## Germanium's two gaps

Germanium's conduction band has two competing minima, an s-like state at Γ and a valley at L, above a p-like valence top at Γ. The direct gap ends at the first, the indirect gap at the second. The s-like state responds more strongly to volume and, in most steps between functionals, to the treatment of exchange, so the two gaps test a calculation differently.

### What was measured

"Indirect and direct energy gaps in the Kondo semiconductor YbB12" (2005, arXiv:cond-mat/0503738) studies another crystal and cites germanium from earlier work, as an example of phonon-assisted absorption below the direct gap. The values are about 0.74 eV (indirect) and 0.89 eV (direct) at 4.2 K. Extracting such gaps from absorption assumes parabolic band edges. At 4.2 K the indirect transition must emit a phonon, which puts its threshold slightly above the gap. Since 0.74 eV is also the usual low-temperature gap, as recalled, that energy has presumably been subtracted.

### Plan

In VASP 6.6.1, LDA and PBE were expected to give gaps far too small, and r2SCAN to recover a part. TB-mBJ, a potential designed for gaps, should come near at semilocal cost. HSE06 and PBE0 test screened and unscreened exact exchange, generally at much higher cost. Spin–orbit coupling was added to some levels because it splits the valence top. The cells were the measured one and a PBEsol relaxation (a = 5.674 Å, against 5.657 Å measured at room temperature).

### Inputs and outputs

In the LDA run, `GGA = CA` sets the functional and `KPOINTS_OPT` adds a band path; the gaps are read from the level list at the end.

Input file:

```
=== INCAR ===
SYSTEM = Ge
ALGO     = Normal         ! electronic algorithm
EDIFF    = 1E-6           ! SCF threshold, eV
ENCUT    = 520            ! plane-wave cutoff, eV
GGA      = CA             ! functional
ISIF     = 2              ! what is computed and relaxed
ISMEAR   = 0              ! smearing method
KPAR     = 4
LASPH    = .TRUE.         ! aspherical terms in the spheres
LCHARG   = .FALSE.        ! write CHGCAR
LREAL    = .FALSE.        ! projectors in reciprocal space
LWAVE    = .FALSE.        ! write WAVECAR
NBANDS   = 21             ! bands
NELM     = 80             ! most SCF steps
PREC     = Accurate       ! precision mode
SIGMA    = 0.03           ! smearing width, eV
=== KPOINTS ===
k-points
0
G
  10 10 10
  0 0 0
=== KPOINTS_OPT ===
explicit points
202
Reciprocal
 0.0000000000  0.0000000000  0.0000000000 1
 0.0555555556  0.0000000000  0.0555555556 1
 0.1111111111  0.0000000000  0.1111111111 1
 0.1666666667  0.0000000000  0.1666666667 1
 0.2222222222  0.0000000000  0.2222222222 1
 0.2777777778  0.0000000000  0.2777777778 1
[...]
=== POSCAR ===
Ge
1.0
    0.0000000000      2.8370028273      2.8370028273
    2.8370028273      0.0000000000      2.8370028273
    2.8370028273      2.8370028273      0.0000000000
  Ge
     2
Direct
     0.0000000000000000    0.0000000000000000    0.0000000000000000
     0.2500000000000000    0.2500000000000000    0.2500000000000000
=== PAW datasets ===
Ge_d (LDA set)
[the cell comes from an earlier relaxation]
```

Run as:

```
mpirun -np 4 vasp_std > vasp.out
```

What it prints ([...] marks what is left out):

```
--- OSZICAR ---
N       E                     dE             d eps       ncg     rms          rms(c)
[...]
DAV:  10    -0.103823237505E+02    0.28293E-05   -0.95184E-06  2705   0.381E-02    0.407E-03
DAV:  11    -0.103823235377E+02    0.21282E-06   -0.91282E-07  1593   0.816E-03
   1 F= -.10382324E+02 E0= -.10382290E+02  d E =-.677180E-04
--- OUTCAR ---
 The point group associated with its full space group is O_h .
 Subroutine INISYM returns: Found 48 space group operations
 Found     47 irreducible k-points:
   k-points           NKPTS =     47   k-points in BZ     NKDIM =     47   number of bands    NBANDS=     21
[...]
 Fermi energy:         4.6460039124
[...]
[levels in eV at the symmetry points, from vasprun.xml: bands up to no. 14 | those above; the bands overlap]
  Γ    -8.0977   4.4199   4.6408   4.6408  |   4.6408   7.1635   7.1635
  K    -4.7193  -3.6654   0.3325   2.0322  |   5.7207   8.6368  11.6925
  L    -6.0319  -2.9557   3.2497   3.2497  |   4.6802   8.3546   8.3546
  U    -4.7193  -3.6654   0.3325   2.0322  |   5.7207   8.6368  11.6925
  W    -4.1563  -4.1563   0.7614   0.7614  |   8.8548   8.8548   9.2856
  X    -4.2514  -4.2514   1.5956   1.5956  |   5.3164   5.3164  13.9785
  valence top 4.6409, conduction bottom 4.6408 over the mesh and all further points
```

It took 28 s of wall time (89 s of CPU time) on 4 MPI ranks of AMD EPYC 9R14 (Zen 4), shared host; peak memory 0.17 GiB.

At Γ the single s-like level (4.4199 eV) lies below the threefold p-like one (4.6408 eV), which is only partly filled. The band order is inverted and the gap is zero. The tabled 0.039 eV is merely the height of the L valley above the valence top.

The second run switches to PBE and turns on `LSORBIT`.

The input, as changes against the previous one (- removed, + added):

```diff
-INCAR: GGA = CA
+INCAR: GGA = PE
+INCAR: GGA_COMPAT = F
+INCAR: LNONCOLLINEAR = T
+INCAR: LORBIT = 11
+INCAR: LSORBIT = T
-INCAR: NBANDS = 21
+INCAR: MAGMOM = 0 0 0 0 0 0
+INCAR: NBANDS = 40
-PAW: Ge_d (LDA set)
+PAW: Ge_d (PBE set)
```

Run as:

```
mpirun -np 4 vasp_ncl > vasp.out
```

Printed output ([...] marks what is left out):

```
--- OUTCAR ---
 The point group associated with its full space group is O_h .
 Subroutine INISYM returns: Found 48 space group operations
 Found     47 irreducible k-points:
[...]
 Fermi energy:         5.0052141695
[...]
 magnetization (x)
# of ion       s       p       d       tot
    1       -0.000  -0.000   0.000  -0.000
    2       -0.000  -0.000  -0.000  -0.000
tot         -0.000  -0.000  -0.000  -0.000
[...]
[levels in eV at the symmetry points, from vasprun.xml: bands up to no. 28 | those above; the bands overlap]
  Γ     4.7149   4.7149   4.8666   4.8666   5.0054   5.0054  |   5.0054   5.0054   7.3181   7.3181
  K    -3.3562  -3.3562   0.6200   0.6200   2.3011   2.3011  |   6.0761   6.0761   8.9798   8.9798
  L    -2.6477  -2.6477   3.4242   3.4242   3.6075   3.6075  |   5.0675   5.0675   8.6058   8.6058
  U    -3.3562  -3.3562   0.6200   0.6200   2.3011   2.3011  |   6.0761   6.0761   8.9798   8.9798
  W    -3.8369  -3.8369   1.0096   1.0096   1.0835   1.0835  |   9.1286   9.1286   9.2640   9.2640
  X    -3.9437  -3.9437   1.8640   1.8640   1.8640   1.8640  |   5.6749   5.6749   5.6749   5.6749
  valence top 5.0054, conduction bottom 5.0054 over the mesh and all further points
```

The run used 2.1 min of wall time (7 min of CPU time) on 4 MPI ranks of AMD EPYC 9R14 (Zen 4), shared host; peak memory 0.39 GiB.

The gap stays closed. The L valley is now 0.062 eV above the valence top, against 0.16 eV in PBE without the coupling on the same mesh and cell: spin–orbit coupling costs 0.10 eV.

### Comparison

The table holds both gaps at every level. The levels without exact exchange used a 10×10×10 mesh, the hybrids the coarser meshes named in their rows.

| quantity | level | computed | measured | computed − measured | CPU time in min (processor) |
| --- | --- | --- | --- | --- | --- |
| indirect gap (Γ→L) (eV) | LDA at the PBEsol cell | 0.039 | ≈0.74 | −0.70 | 1.5 (EPYC 9R14) |
|  | PBE at the measured (start) cell | 0.18 |  | −0.56 | 0.62 (Xeon 6975P) |
|  | PBE at the PBEsol cell | 0.16 |  | −0.58 | 1.6 (EPYC 9R14) |
|  | PBE+SOC at the PBEsol cell | 0.062 |  | −0.68 | 7 (EPYC 9R14) |
|  | TB-mBJ at the measured (start) cell | 0.71 |  | −0.025 | 1.5 (Xeon 6975P) |
|  | r2SCAN at the PBEsol cell | 0.41 |  | −0.33 | 7.8 (EPYC 9R14) |
|  | TB-mBJ at the PBEsol cell | 0.69 |  | −0.050 | 3 (EPYC 9R14) |
|  | TB-mBJ+SOC at the measured (start) cell | 0.62 |  | −0.12 | 9.6 (Xeon 6975P) |
|  | TB-mBJ+SOC at the PBEsol cell | 0.60 |  | −0.14 | 15 (EPYC 9R14) |
|  | HSE06 at the PBEsol cell, 8×8×8 mesh | 0.78 |  | +0.040 | 310 (EPYC 9R45) |
|  | HSE06+SOC at the PBEsol cell, 4×4×4 mesh | 0.77 |  | +0.025 | 79 (Xeon 8559C) |
|  | PBE0 at the PBEsol cell, 8×8×8 mesh | 1.34 |  | +0.60 | 310 (EPYC 9R45) |
| smallest direct gap (at Γ) (eV) | LDA at the PBEsol cell | 0.00 | ≈0.89 | −0.89 | 1.5 (EPYC 9R14) |
|  | PBE at the measured (start) cell | 0.034 |  | −0.86 | 0.62 (Xeon 6975P) |
|  | PBE at the PBEsol cell | 0.00 |  | −0.89 | 1.6 (EPYC 9R14) |
|  | PBE+SOC at the PBEsol cell | 0.00 |  | −0.89 | 7 (EPYC 9R14) |
|  | TB-mBJ at the measured (start) cell | 0.75 |  | −0.14 | 1.5 (Xeon 6975P) |
|  | r2SCAN at the PBEsol cell | 0.32 |  | −0.57 | 7.8 (EPYC 9R14) |
|  | TB-mBJ at the PBEsol cell | 0.68 |  | −0.21 | 3 (EPYC 9R14) |
|  | TB-mBJ+SOC at the measured (start) cell | 0.67 |  | −0.22 | 9.6 (Xeon 6975P) |
|  | TB-mBJ+SOC at the PBEsol cell | 0.59 |  | −0.30 | 15 (EPYC 9R14) |
|  | HSE06 at the PBEsol cell, 8×8×8 mesh | 0.78 |  | −0.11 | 310 (EPYC 9R45) |
|  | HSE06+SOC at the PBEsol cell, 4×4×4 mesh | 0.79 |  | −0.096 | 79 (Xeon 8559C) |
|  | PBE0 at the PBEsol cell, 8×8×8 mesh | 1.31 |  | +0.42 | 310 (EPYC 9R45) |

### Where the levels hold and fail

LDA and PBE at the PBEsol cell fail in kind, making a semiconductor gapless. At the measured cell PBE opens a direct gap of 0.034 eV, hardly more than the smearing width of 0.03 eV. r2SCAN opens a clear gap, but a direct one, 0.57 eV too small. PBE0 overshoots both gaps, as theory expects of unscreened exchange in so polarizable a crystal. Its mesh is not converged, though: a 6×6×6 run gave a direct gap of 1.37 eV against 1.31 eV on 8×8×8, so a finer mesh would probably trim the excess. PBE0 also puts Γ nearly 0.04 eV below L, so its smallest gap is direct.

Without spin–orbit coupling, TB-mBJ and HSE06 meet the indirect gap within 0.05 eV. For TB-mBJ this is partly luck: the coupling lowers its result by 0.09 eV, leaving it 0.12 to 0.14 eV short. Zero-point motion, absent here, lowers the real gap by very roughly 0.05 eV, as recalled, so a static calculation ought to lie above the measurement and the true shortfall is larger.

HSE06 seems to lose almost nothing to the coupling, but that run used a 4×4×4 mesh instead of 8×8×8. Coarser meshes do raise the gap: HSE06 without the coupling gives 0.80 eV on 6×6×6, 0.02 eV above its 8×8×8 value. Judging by the shift that the coupling causes in PBE and TB-mBJ, the 4×4×4 mesh probably raised it by about 0.08 eV, so the close agreement of HSE06+SOC is not secure, and that of HSE06 without the coupling is probably partly luck as well.

The direct gap is too small in every TB-mBJ and HSE06 run, by 0.10 to 0.30 eV in the table and by 0.08 eV in HSE06 on the 6×6×6 mesh. In the runs at the PBEsol cell, part of this comes from a volume 0.9 % too large: the measured cell raises the TB-mBJ direct gap by 0.07 to 0.08 eV and the indirect one by only about 0.02 eV. That makes TB-mBJ indirect, whereas at the PBEsol cell Γ lies 0.01 eV below L. The relaxation itself found a metal while using a mesh and smearing meant for a semiconductor; with bands touching only near Γ, this should hardly affect the cell.

A discrepancy remains. The measured gaps differ by 0.15 eV (0.89 less 0.74), those of TB-mBJ at the measured cell by 0.04 to 0.05 eV. Spin–orbit coupling cannot explain this, because both gaps start from the same valence top. The measured cell is that of room temperature; the slightly smaller one at 4.2 K would widen the computed difference, but only by very roughly 0.02 eV. HSE06 on the 8×8×8 mesh, at the PBEsol cell, has both gaps at 0.78 eV. HSE06 with the coupling, at the measured cell and on the 8×8×8 mesh, would show whether the Γ state stays too low there too.

### The decisive setting

The functional outweighed everything else. Spin–orbit coupling moved the indirect gap by about 0.1 eV and the cell by about 0.02 eV; removing the screening of exchange, from HSE06 to PBE0 on the same mesh and cell and for the same 310 CPU minutes, moved it by 0.56 eV, a figure that a finer mesh would probably reduce somewhat.
